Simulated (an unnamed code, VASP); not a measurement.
# Cross-check of Zr13W3C16 (Zr0.811W0.189C, cubic rock salt solid solution) between VASP and the unnamed code, part 2 of 2

Aim: how closely do two programs agree when they are given the same cell, functional and k mesh? The cell is invented: As first built, before any earlier steps moved the atoms or strained the cell (in the runner's words): 1x2x2 conventional cells of the ZrC type (32 atoms: 16 C, 13 Zr, 3 W); Zr/W share their sites, one random draw; start lattice of ZrC; atoms moved at random by 0.02 A. It may not be a known or stable phase. Of the first pair: The structure shown is the start of the unnamed-code relaxation below; VASP solves that cell, so the two are compared at the walk's first step.

VASP 6.6.1 and the unnamed code.

So far. Step 4 (Side by side): The forces differ by 11 meV/Å r.m.s., which is 2.7 % of the r.m.s. force of 0.405 eV/Å (both taken over all components).

**5. The unnamed code: relaxation, PBE**

This run makes the geometry at which the two programs are then compared. The cell compared in this pair holds 398.24 Å³, against 423.30 Å³ for the pair before.

The structure compared here is the end of the unnamed-code relaxation.

This is the run of step 2 again, met here at its other cell.

**6. VASP: single point, PBE, relaxed cell, pair 2**

The same cell, functional, mesh and smearing now go to VASP, with its own data sets.

INCAR

```
SYSTEM = Zr13W3C16
PREC = Accurate
ENCUT = 600
EDIFF = 1E-06
NELM = 120
ISMEAR = 1
SIGMA = 0.15
LREAL = Auto
ALGO = Normal
GGA = PE
NBANDS = 144
LASPH = .TRUE.
LORBIT = 11
LWAVE = .FALSE.
LCHARG = .FALSE.
ISIF = 2
GGA_COMPAT = .FALSE.
KPAR = 4
```

POSCAR

```
Zr13W3C16
1.0
    4.6317690000     -0.0013880000      0.0000140000
   -0.0027750000      9.2787600000      0.0000140000
    0.0000270000      0.0000140000      9.2662490000
C Zr W
16 13 3
Direct
    0.9984000000      0.9991200000      0.0004900000
    0.9990400000      0.2602800000      0.2504600000
    0.4982900000      0.9902300000      0.2504700000
    0.4990200000      0.2513700000      0.9943200000
    0.9984000000      0.9991300000      0.5004500000
    0.9974200000      0.2506600000      0.7504600000
    0.4986000000      0.0070900000      0.7504700000
    0.4990200000      0.2513700000      0.5066100000
    0.9993400000      0.4983700000      0.0098000000
    0.0024900000      0.7421800000      0.2504600000
    0.4949100000      0.5043800000      0.2504600000
    0.4982200000      0.7481900000      0.0114400000
    0.9993500000      0.4983700000      0.4911300000
    0.9987300000      0.7476200000      0.7504600000
    0.4986700000      0.4897900000      0.7504600000
    0.4982200000      0.7482000000      0.4894900000
    0.4984200000      0.0000700000      0.9995100000
    0.4989000000      0.2492600000      0.2504700000
    0.9983900000      0.9984900000      0.2504700000
    0.9988400000      0.2497300000      0.9986400000
    0.4984200000      0.0000600000      0.5014300000
    0.9986300000      0.0000100000      0.7504700000
    0.9988500000      0.2497300000      0.5023000000
    0.4989300000      0.4987700000      0.0044600000
    0.9982800000      0.7478600000      0.0048400000
    0.4989300000      0.4987800000      0.4964700000
    0.4984800000      0.7483800000      0.7504700000
    0.9989500000      0.4980600000      0.7504800000
    0.9982900000      0.7478400000      0.4960900000
    0.5001400000      0.2505700000      0.7504600000
    0.4935700000      0.7580400000      0.2504600000
    0.0039500000      0.4906200000      0.2504600000
```

KPOINTS

```
Automatic mesh
0
Gamma
5 3 3
0 0 0
```

PAW data sets: C, Zr_sv and W (PBE family, release 64).

On the command line:

```bash
mpirun -np 4 vasp_std
```

The program printed:

```text
[... set-up lines as in an earlier step ...]
 entering main loop
       N       E                     dE             d eps       ncg     rms          rms(c)
DAV:   1     0.246331504231E+04    0.24633E+04   -0.13382E+05  6624   0.185E+03
DAV:   2    -0.704614322681E+02   -0.25338E+04   -0.24369E+04  7288   0.515E+02
DAV:   3    -0.356362051372E+03   -0.28590E+03   -0.27830E+03  9864   0.141E+02
DAV:   4    -0.377752051009E+03   -0.21390E+02   -0.21304E+02  9792   0.330E+01
[...]
DAV:  15    -0.318674029002E+03    0.45613E-04   -0.20173E-04  8656   0.429E-02    0.404E-02
DAV:  16    -0.318674019034E+03    0.99672E-05   -0.49693E-05  8624   0.203E-02    0.160E-02
DAV:  17    -0.318674019827E+03   -0.79278E-06   -0.86334E-06  6936   0.979E-03
   1 F= -.31867402E+03 E0= -.31866955E+03  d E =-.134028E-01
```

Hardware: 4 MPI ranks of AMD EPYC 9R45 (Zen 5), shared host.

OUTCAR, selected parts (step 6):

```text
  Total       -0.4823465     -0.4179916     -0.4396015      0.0092320     -0.0036228     -0.0026554
  in kB       -1.9405683     -1.6816567     -1.7685973      0.0371419     -0.0145751     -0.0106833
  external PRESSURE =      -1.7969407 kB  Pullay stress =       0.0000000 kB

 POSITION                                       TOTAL-FORCE (eV/Angst)
 -----------------------------------------------------------------------------------
      4.62159      9.26921      0.00457        -0.000247      0.001530     -0.002171
      4.62661      2.41369      2.32084        -0.001570     -0.016556      0.000779
      2.30522      9.18742      2.32094         0.001637      0.015096     -0.000278
      2.31067      2.33172      9.21363         0.001713      0.004973      0.015331
      4.62160      9.26931      4.63732        -0.000187     -0.000345      0.001486
      4.61914      2.32444      6.95397         0.000386      0.002706      0.000882
      2.30940      0.06510      6.95405         0.002638     -0.010129     -0.000983
      2.31066      2.33172      4.69438         0.001761      0.005242     -0.014450
      4.62733      4.62287      0.09083        -0.000980     -0.000112     -0.019635
      0.00948      6.88651      2.32084         0.007299     -0.002583      0.000204
      2.29092      4.67934      2.32084         0.002074      0.002750      0.000240
      2.30556      6.94158      0.10602        -0.000987      0.000464     -0.014972
      4.62739      4.62288      4.55095        -0.001031      0.000932      0.019536
      4.62383      6.93561      6.95397         0.004503      0.004581      0.000608
[...]
-----------------------------------------------------------------------------------
    total drift:                               -0.020786     -0.032704      0.004842

  FREE ENERGIE OF THE ION-ELECTRON SYSTEM (eV)
  ---------------------------------------------------
  free  energy   TOTEN  =      -318.6740198272 eV

  energy  without entropy=     -318.6606170345  energy(sigma->0) =     -318.66955223

[... 2 further parts left out ...]
[key lines of the parts left out:]
E-fermi :   9.9565
```

The run ends at a pressure of -0.18 GPa, with forces up to 0.048 eV/Å.

**7. Differences**

What differs besides the data sets and the points named for the pairs above, as far as they apply: the data sets hold 262 valence electrons in the unnamed code (on its default PAW (the set named soft_2) files) and 238 in VASP; the cutoff is 420 eV in the unnamed code and 600 eV in VASP (PREC = Accurate, projectors in real space); the unnamed code's pressure holds a Pulay correction, VASP's none. Total energies have different zeros and are not compared.

Both answers:

```csv
quantity,unnamed code,VASP,difference
pressure (GPa),-0.09,-0.18,+0.09
```

The largest component of a force difference here is 45 meV/Å.

**8. Summary of results**

| Property | Result |
| --- | --- |
| r.m.s. force difference (single point, PBE, start cell, pair 1) | 2.7 % of the r.m.s. force |
| r.m.s. force difference (single point, PBE, relaxed cell, pair 2) | 12 meV/Å |

The r.m.s. force difference is 12 meV/Å (single point, PBE, relaxed cell, pair 2), at about the 12 meV/Å picked in this series as the mark of a large difference. The data sets hold unlike numbers of valence electrons (262 in the unnamed code and 238 in VASP), so part of the differences may come from the potentials. What causes the difference of the single point, PBE, relaxed cell, pair 2 pair stays open here. How closely two codes agree says nothing of how well the functional describes the real material.

[Lines on the potential files, build, host, timing and source positions are cut from VASP's logs without a mark.]

[Logs are printed without paths, hosts, clocks, repeated set-up lines and the standing remarks that a program may print on its own settings, such as how far it seeks lower states.]

[Hosts, paths, dates, database ids (printed as entryN), source tags and the programs' standing remarks are cut or masked in the printed files.]

[VASP runs that did not converge can be left out without a line of their own.]
